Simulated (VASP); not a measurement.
## SrCd2Sb2 (measured structure): one PBE single-point calculation in two programs

```
Sr Cd Sb
1.0
     4.75155    0.00000    0.00000
    -2.37577    4.11496    0.00000
     0.00000    0.00000    7.87557
Sr Cd Sb
1 2 2
Direct
  0.00000 0.00000 0.00000
  0.33333 0.66667 0.63134
  0.66667 0.33333 0.36866
  0.33333 0.66667 0.25164
  0.66667 0.33333 0.74836
```

Datasets and cutoffs are each program's own. VASP's cell holds 44 valence electrons and the unnamed code's 80. The unnamed code's stress includes a Pulay correction; VASP's doesn't.

Cutoffs: 520 eV in VASP, 420 eV in the unnamed code. k meshes: 6×6×4 and 6×6×4.

```
                                                        VASP                            unnamed
gap between bands v and c  -0.03 eV (bands overlap: a metal)  -0.02 eV (bands overlap: a metal)
         least direct gap                            0.05 eV                            0.07 eV
                 pressure                            1.1 GPa                            0.9 GPa
            largest force                          0.13 eV/Å                          0.12 eV/Å
```

Band v is the last that the valence electrons fill when counted band by band, and c is the next. Levels in eV from the top of v, the unnamed code:

```
point    v−1      v     c   c+1
    Γ   0.00   0.00  0.18  0.54
    M  -1.99  -1.29  0.50  2.10
    K  -2.13  -1.84  2.10  2.39
    A  -0.68  -0.68  0.03  1.30
    L  -1.06  -1.02  1.03  1.26
    H  -1.58  -1.58  1.53  1.53
```

VASP:

| point | v−1 | v | c | c+1 |
| --- | --- | --- | --- | --- |
| Γ | 0.00 | 0.00 | 0.16 | 0.54 |
| M | -2.00 | -1.30 | 0.47 | 2.09 |
| K | -2.14 | -1.86 | 2.09 | 2.38 |
| A | -0.69 | -0.69 | 0.02 | 1.29 |
| L | -1.07 | -1.02 | 1.01 | 1.24 |
| H | -1.59 | -1.59 | 1.51 | 1.51 |

Forces (eV/Å), VASP:

```tsv
atom	Fx	Fy	Fz
Sr	0.000	0.000	0.000
Cd	0.000	0.000	0.023
Cd	0.000	0.000	-0.023
Sb	0.000	0.000	-0.126
Sb	0.000	0.000	0.126
```

unnamed code:

| atom | Fx | Fy | Fz |
| --- | --- | --- | --- |
| Sr | 0.000 | 0.000 | 0.000 |
| Cd | 0.000 | 0.000 | 0.017 |
| Cd | 0.000 | 0.000 | -0.017 |
| Sb | 0.000 | 0.000 | -0.120 |
| Sb | 0.000 | 0.000 | 0.120 |

Cost: the PBE single point behind this (5 atoms in its input) took 1.8 min of wall time on one MPI rank of Intel Xeon Platinum 8488C. Command: `mpirun -np 1 vasp_std`. The host was shared with other jobs, which can slow a run.
